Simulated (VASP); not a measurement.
# Ta2O5 (C2/c) in VASP: single point with r2SCAN

Aim: the single point of Ta2O5 with r2SCAN.

All numbers are computed with VASP 6.6.1; they aren't measurements. Logs are shortened: lines on timing, memory, paths and dates and some standing lists are left out, and cuts for length are marked.

### Step 1. The cell of the first run

Symmetry: C2/c, No. 15, monoclinic system. The conventional cell has a = 12.785 Å, b = 4.854 Å, c = 5.528 Å, α = 90.00°, β = 104.26°, γ = 90.00°. Within 2.4 Å of Ta (site symmetry 1) lie 6 O at 1.84 to 2.15 Å. Within 2.5 Å of O (site symmetry 2) lie 2 Ta at 1.91 Å. O (site symmetry 1) has 2 Ta at 1.84 to 1.99 Å within 2.4 Å. O (site symmetry 1) has 3 Ta at 1.99 to 2.15 Å and 3 O at 2.64 to 2.69 Å within 2.7 Å.

### Step 2. Single point, r2SCAN

Contents of POSCAR:

```
Ta2O5
1.0
    6.3926500000      2.4268500000      0.0000000000
    6.3926500000     -2.4268500000      0.0000000000
    1.3619500000      0.0000000000     -5.3571900000
Ta O
4 10
Direct
    0.3862521604      0.8936820195      0.7367099056
    0.1063179805      0.6137478396      0.7632900944
    0.6137478396      0.1063179805      0.2632900944
    0.8936820195      0.3862521604      0.2367099056
    0.1001340887      0.8998659113      0.7500000000
    0.8998659113      0.1001340887      0.2500000000
    0.4467907782      0.3345215516     -0.0288539294
    0.6654784484      0.5532092218      0.5288539294
    0.5532092218      0.6654784484      1.0288539294
    0.3345215516      0.4467907782      0.4711460706
    0.7235953995      0.8662199631      0.6272758753
    0.1337800369      0.2764046005      0.8727241247
    0.2764046005      0.1337800369      0.3727241247
    0.8662199631      0.7235953995      0.1272758753
```

Contents of INCAR.step1:

```
SYSTEM = Ta2O5
PREC = Accurate
ENCUT = 520
ISMEAR = -1
SIGMA = 0.1
LREAL = .False.
LASPH = .True.
NELM = 60
NBANDS = 65
GGA = PE
ALGO = Normal
EDIFF = 1E-4
LWAVE = .True.
LCHARG = .False.
```

Contents of INCAR.step2:

```
SYSTEM = Ta2O5
PREC = Accurate
ENCUT = 520
EDIFF = 1E-6
ISMEAR = -1
SIGMA = 0.1
LREAL = .False.
LASPH = .True.
NELM = 60
ALGO = Normal
ISIF = 2
LWAVE = .False.
LCHARG = .False.
METAGGA = R2SCAN
LMIXTAU = .True.
NBANDS = 65
ISTART = 1
```

Contents of KPOINTS:

```
Automatic mesh
0
Gamma
  4 4 4
  0 0 0
```

Potentials or basis: VASP PAW PBE potentials, release 64 (Ta_pv, O).

Command:

```bash
cat potpaw_PBE.64/Ta_pv/POTCAR potpaw_PBE.64/O/POTCAR > POTCAR
cp INCAR.step1 INCAR
mpirun -np 1 vasp_std > vasp.out
cp INCAR.step2 INCAR
mpirun -np 1 vasp_std > vasp.out
```

OUTCAR:

```text
SYSTEM = Ta2O5
   PREC = Accurate
   ENCUT = 520
   EDIFF = 1E-6
   ISMEAR = -1
   LREAL = .False.
   LASPH = .True.
   NELM = 60
   ISIF = 2
   METAGGA = R2SCAN
   ISTART = 1

 ion  position               nearest neighbor table
   1  0.386  0.894  0.737-   9 1.84   5 1.91  12 1.99   8 1.99  11 2.12  13 2.15   3 3.34   2 3.55

   2  0.106  0.614  0.763-  10 1.84   5 1.91  11 1.99   7 1.99  12 2.12  14 2.15   4 3.34   1 3.55

   3  0.614  0.106  0.263-   7 1.84   6 1.91  14 1.99  10 1.99  13 2.12  11 2.15   1 3.34   4 3.55

   4  0.894  0.386  0.237-   8 1.84   6 1.91  13 1.99   9 1.99  14 2.12  12 2.15   2 3.34   3 3.55

   5  0.100  0.900  0.750-   1 1.91   2 1.91
   6  0.900  0.100  0.250-   3 1.91   4 1.91
   7  0.447  0.335  0.971-   3 1.84   2 1.99
   8  0.665  0.553  0.529-   4 1.84   1 1.99
   9  0.553  0.665  0.029-   1 1.84   4 1.99
  10  0.335  0.447  0.471-   2 1.84   3 1.99
  11  0.724  0.866  0.627-   2 1.99   1 2.12   3 2.15
  12  0.134  0.276  0.873-   1 1.99   2 2.12   4 2.15
  13  0.276  0.134  0.373-   4 1.99   3 2.12   1 2.15
  14  0.866  0.724  0.127-   3 1.99   4 2.12   2 2.15

  LATTYP: Found a base centered monoclinic cell.
 ALAT       =    12.7853000000
 B/A-ratio  =     0.3796312953
 C/A-ratio  =     0.4323404832
 COS(beta)  =    -0.2463907148

  Lattice vectors:

 A1 = (  -6.3926500000,  -2.4268500000,   0.0000000000)
 A2 = (  -6.3926500000,   2.4268500000,   0.0000000000)
 A3 = (   1.3619500000,   0.0000000000,  -5.3571900000)

Analysis of symmetry for initial positions (statically):
=====================================================================
 Subroutine PRICEL returns:
 Original cell was already a primitive cell.

 Routine SETGRP: Setting up the symmetry group for a
 base centered monoclinic supercell.

 Subroutine GETGRP returns: Found  4 space group operations
 (whereof  2 operations were pure point group operations)
 out of a pool of  4 trial point group operations.

The static configuration has the point symmetry S_2 .
 The point group associated with its full space group is C_2h.

Analysis of symmetry for dynamics (positions and initial velocities):
=====================================================================
 Subroutine PRICEL returns:
 Original cell was already a primitive cell.

 Routine SETGRP: Setting up the symmetry group for a
 base centered monoclinic supercell.

 Subroutine GETGRP returns: Found  4 space group operations
 (whereof  2 operations were pure point group operations)
 out of a pool of  4 trial point group operations.

The dynamic configuration has the point symmetry S_2 .
 The point group associated with its full space group is C_2h.

 Subroutine INISYM returns: Found  4 space group operations
 (whereof  2 operations are pure point group operations),
 and found     1 'primitive' translations

----------------------------------------------------------------------------------------

                                     Primitive cell

  volume of cell :     166.2229

  direct lattice vectors                    reciprocal lattice vectors
     6.392650000  2.426850000  0.000000000     0.078214825  0.206028391  0.019884432
     6.392650000 -2.426850000  0.000000000     0.078214825 -0.206028391  0.019884432
     1.361950000  0.000000000 -5.357190000     0.000000000  0.000000000 -0.186665024

  length of vectors
     6.837804834  6.837804834  5.527602780     0.221270530  0.221270530  0.186665024

  position of ions in fractional coordinates (direct lattice)
     0.386252160  0.893682019  0.736709906
     0.106317981  0.613747840  0.763290094
     0.613747840  0.106317981  0.263290094
     0.893682019  0.386252160  0.236709906
     0.100134089  0.899865911  0.750000000
     0.899865911  0.100134089  0.250000000
     0.446790778  0.334521552  0.971146071
     0.665478448  0.553209222  0.528853929
     0.553209222  0.665478448  0.028853929
     0.334521552  0.446790778  0.471146071
     0.723595399  0.866219963  0.627275875
     0.133780037  0.276404601  0.872724125
     0.276404601  0.133780037  0.372724125
     0.866219963  0.723595399  0.127275875

  ion indices of the primitive-cell ions
   primitive index   ion index
                 1           1
                 2           2
                 3           3
                 4           4
                 5           5
                 6           6
                 7           7
                 8           8
                 9           9
                10          10
                11          11
                12          12
                13          13
                14          14

----------------------------------------------------------------------------------------

 KPOINTS: Automatic mesh

Automatic generation of k-mesh.
 Grid dimensions read from file:
 generate k-points for:    4    4    4

 Generating k-lattice:

  Cartesian coordinates                     Fractional coordinates (reciprocal lattice)
     0.019553706  0.051507098  0.004971108     0.250000000  0.000000000  0.000000000
     0.019553706 -0.051507098  0.004971108     0.000000000  0.250000000  0.000000000
     0.000000000  0.000000000 -0.046666256     0.000000000  0.000000000  0.250000000

  Length of vectors
     0.055317632  0.055317632  0.046666256

  Shift w.r.t. Gamma in fractional coordinates (k-lattice)
     0.000000000  0.000000000  0.000000000

 Subroutine IBZKPT returns following result:
 ===========================================

 Found     24 irreducible k-points:

 Following reciprocal coordinates:
            Coordinates               Weight
  0.000000  0.000000  0.000000      1.000000
  0.250000 -0.000000  0.000000      4.000000
  0.500000 -0.000000  0.000000      2.000000
  0.250000  0.250000  0.000000      2.000000
  0.500000  0.250000  0.000000      4.000000
 -0.250000  0.250000  0.000000      2.000000
[... 16 lines left out ...]
 -0.250000  0.250000  0.500000      2.000000
  0.500000  0.500000  0.500000      1.000000
   k-points           NKPTS =     24   k-points in BZ     NKDIM =     24   number of bands    NBANDS=     65
   number of dos      NEDOS =    301   number of ions     NIONS =     14
   total plane-waves  NPLWV = 122472
   dimension x,y,z NGX =    54 NGY =   54 NGZ =   42
   dimension x,y,z NGXF=   108 NGYF=  108 NGZF=   84
   ions per type =               4  10
   NGX,Y,Z   is equivalent  to a cutoff of  13.13, 13.13, 12.63 a.u.
   NGXF,Y,Z  is equivalent  to a cutoff of  26.26, 26.26, 25.26 a.u.
 SYSTEM =  Ta2O5
   PREC   = accura    normal or accurate (medium, high low for compatibility)
   ISTART =      1    job   : 0-new  1-cont  2-samecut
   ICHARG =      0    charge: 1-file 2-atom 10-const
   ISPIN  =      1    spin polarized calculation?
   LNONCOLLINEAR =      F non collinear calculations
   LSORBIT =      F    spin-orbit coupling
   LASPH  =      T    aspherical Exc in radial PAW
   ENCUT  =  520.0 eV  38.22 Ry    6.18 a.u.  12.71 12.71 10.28*2*pi/ulx,y,z
   NELM   =     60;   NELMIN=  2; NELMDL=  0     # of ELM steps
   EDIFF  = 0.1E-05   stopping-criterion for ELM
   LREAL  =      F    real-space projection
   EDIFFG = 0.1E-04   stopping-criterion for IOM
   NSW    =      0    number of steps for IOM
   IBRION =     -1    ionic relax: 0-MD 1-quasi-New 2-CG
   NFREE  =      0    steps in history (QN), initial steepest desc. (CG)
   ISIF   =      2    stress and relaxation
   ISYM   =      2    0-nonsym 1-usesym 2-fastsym
   POTIM  = 0.5000    time-step for ionic-motion
   TEBEG  =    0.0;   TEEND  =   0.0 temperature during run
   PSTRESS=    0.0 pullay stress
   NELECT =     104.0000    total number of electrons
   NUPDOWN=      -1.0000    fix difference up-down
   EMIN   =  10.00;   EMAX   =-10.00  energy-range for DOS
   EFERMI =   0.00;   METHOD = LEGACY
   ISMEAR =    -1;   SIGMA  =   0.10  broadening in eV -4-tet -1-fermi 0-gaus
   EFERMI_NEDOS =   21; number of points for ismear=-14 and -15
   IALGO  =     38    algorithm
   IMIX   =      4    mixing-type and parameters
     AMIX     =   0.40;   BMIX     =  1.00
     AMIX_MAG =   1.60;   BMIX_MAG =  1.00
  volume/ion in A,a.u.               =      11.87        80.12
  Fermi-wavevector in a.u.,A,eV,Ry     =   1.400196  2.645988 26.674904  1.960550
  Thomas-Fermi vector in A             =   2.523181
   LORBIT       =      0    0 simple, 1 ext, 2 COOP (PROOUT), +10 PAW based schemes
   METAGGA = R2SCAN    functional components
   LHFCALC =     F    Hartree Fock is set to
   AEXX    =    0.0000 exact exchange contribution
   IVDW    =     0    specifies the selected vdW correction
   LEPSILON=     F    determine dielectric tensor
   LRPA    =     F    only Hartree local field effects (RPA)
 non-spin polarized calculation
  energy-cutoff  :      520.00
  volume of cell :      166.22
 maximum number of plane-waves:      4489
 NGX is ok and might be reduce to    54
   NGX = 25   NGY = 25   NGZ = 21

 number of electron     103.9999992 magnetization

 Free energy of the ion-electron system (eV)
  ---------------------------------------------------
  ext. energy  EPLUGINS =         0.00000000
  ---------------------------------------------------
  free energy    TOTEN  =      -297.24525451 eV

  energy without entropy =     -297.24525449  energy(sigma->0) =     -297.24525450

 E-fermi :   3.2965     XC(G=0): -11.7482

 val. band max:        1.4640718517   @ k =   0.0000   0.0000   0.0000
 cond. band min:       5.1607424218   @ k =  -0.2500   0.2500   0.0000
 fundamental gap:      3.6966705701
 Fermi energy:         3.2965364894

 k-point     1 :       0.0000    0.0000    0.0000
  band No.  band energies     occupation
      1     -33.7974      2.00000
      2     -33.7963      2.00000
      3     -33.7496      2.00000
      4     -33.7286      2.00000
      5     -33.6872      2.00000
      6     -33.6661      2.00000
[... 1597 lines left out ...]
     63       8.1933      0.00000
     64       8.1933      0.00000
 [bands above 64 left out]

------------------------ aborting loop because EDIFF is reached ----------------------------------------

  FORCE on cell =-STRESS in cart. coord.  units (eV):
  Direction    XX          YY          ZZ          XY          YZ          ZX
  --------------------------------------------------------------------------------------
  -------------------------------------------------------------------------------------
  Total        2.8419710      2.5499855      2.7868043      0.0000000      0.0000000      0.1962535
  in kB       27.3929825     24.5786136     26.8612456      0.0000000      0.0000000      1.8916334
  external PRESSURE =      26.2776139 kB  Pullay stress =       0.0000000 kB

 VOLUME and BASIS-vectors are now :
 -----------------------------------------------------------------------------
  energy-cutoff  :      520.00
  volume of cell :      166.22
      direct lattice vectors                 reciprocal lattice vectors
     6.392650000  2.426850000  0.000000000     0.078214825  0.206028391  0.019884432
     6.392650000 -2.426850000  0.000000000     0.078214825 -0.206028391  0.019884432
     1.361950000  0.000000000 -5.357190000     0.000000000  0.000000000 -0.186665024

 POSITION                                       TOTAL-FORCE (eV/Angst)
 -----------------------------------------------------------------------------------
      9.18553     -1.23146     -3.94669         0.055227     -0.060650      0.102971
      5.64269     -1.23146     -4.08909        -0.055227     -0.060650     -0.102971
      4.96172      1.23146     -1.41050        -0.055227      0.060650     -0.102971
      8.50456      1.23146     -1.26810         0.055227      0.060650      0.102971
      7.41411     -1.94083     -4.01789        -0.000000     -0.094070     -0.000000
      6.73314      1.94083     -1.33930         0.000000      0.094070     -0.000000
      6.31731      0.27246     -5.20261         0.029818     -0.047407      0.128012
      8.51092      0.27246     -2.83317        -0.029818     -0.047407     -0.128012
      7.82994     -0.27246     -0.15458        -0.029818      0.047407     -0.128012
      5.63633     -0.27246     -2.52402         0.029818      0.047407      0.128012
     11.01745     -0.34613     -3.36044        -0.011002     -0.033789      0.002883
      3.81077     -0.34613     -4.67535         0.011002     -0.033789     -0.002883
      3.12980      0.34613     -1.99675         0.011002      0.033789     -0.002883
     10.33648      0.34613     -0.68184        -0.011002      0.033789      0.002883
 -----------------------------------------------------------------------------------
    total drift:                               -0.000000      0.000000     -0.000000

  FREE ENERGIE OF THE ION-ELECTRON SYSTEM (eV)
  ---------------------------------------------------
  free  energy   TOTEN  =      -297.2452545087 eV

  energy  without entropy=     -297.2452544907  energy(sigma->0) =     -297.24525450
```

Run time: 34 min. Hardware: 1 thread of Intel Xeon Platinum 8259CL at 2.50GHz (Skylake/Cascade Lake), shared host; peak memory 0.5 GiB.

What came out:

- Free energy: -297.2453 eV
- Pressure: 2.6 GPa
- Largest force: 0.140 eV/Å
- Band gap on the k mesh: 3.70 eV (least direct gap 3.90 eV)

Forces in eV/Å, atoms in the order of the input:
```
Ta   0.055 -0.061  0.103
Ta  -0.055 -0.061 -0.103
Ta  -0.055  0.061 -0.103
Ta   0.055  0.061  0.103
O    0.000 -0.094  0.000
O    0.000  0.094  0.000
O    0.030 -0.047  0.128
O   -0.030 -0.047 -0.128
O   -0.030  0.047 -0.128
O    0.030  0.047  0.128
O   -0.011 -0.034  0.003
O    0.011 -0.034 -0.003
O    0.011  0.034 -0.003
O   -0.011  0.034  0.003
```

Stress tensor (GPa, compression positive):
```
2.74 0.00 0.19
0.00 2.46 0.00
0.19 0.00 2.69
```

Levels at points of the mesh, in eV from the valence-band top:
```csv
k point,band 48,band 49,band 50,band 51,band 52,band 53,band 54,band 55,band 56,band 57
"(0.00, 0.00, 0.00)",-0.72,-0.60,-0.49,-0.38,0.00,3.96,4.18,4.60,4.70,4.76
"(0.50, 0.00, 0.00)",-0.77,-0.49,-0.48,-0.33,-0.28,3.72,4.31,4.34,4.59,4.92
"(0.50, 0.50, 0.00)",-0.70,-0.52,-0.36,-0.26,-0.05,3.95,3.96,3.97,4.60,4.72
"(0.00, 0.00, 0.50)",-0.76,-0.54,-0.54,-0.30,-0.30,4.30,4.30,4.73,4.73,5.35
"(0.50, 0.00, 0.50)",-1.10,-1.03,-0.67,-0.53,-0.47,4.13,4.19,4.45,4.90,4.98
"(0.50, 0.50, 0.50)",-0.86,-0.41,-0.41,-0.24,-0.24,3.89,3.89,5.06,5.06,5.26
```

Caveat: the PAW data sets were made with another functional, which shifts forces and pressure a little; spin-orbit coupling is left out, which moves the levels of the heavy elements. r2SCAN opens gaps a little over a GGA but as a rule still falls short of measured ones.
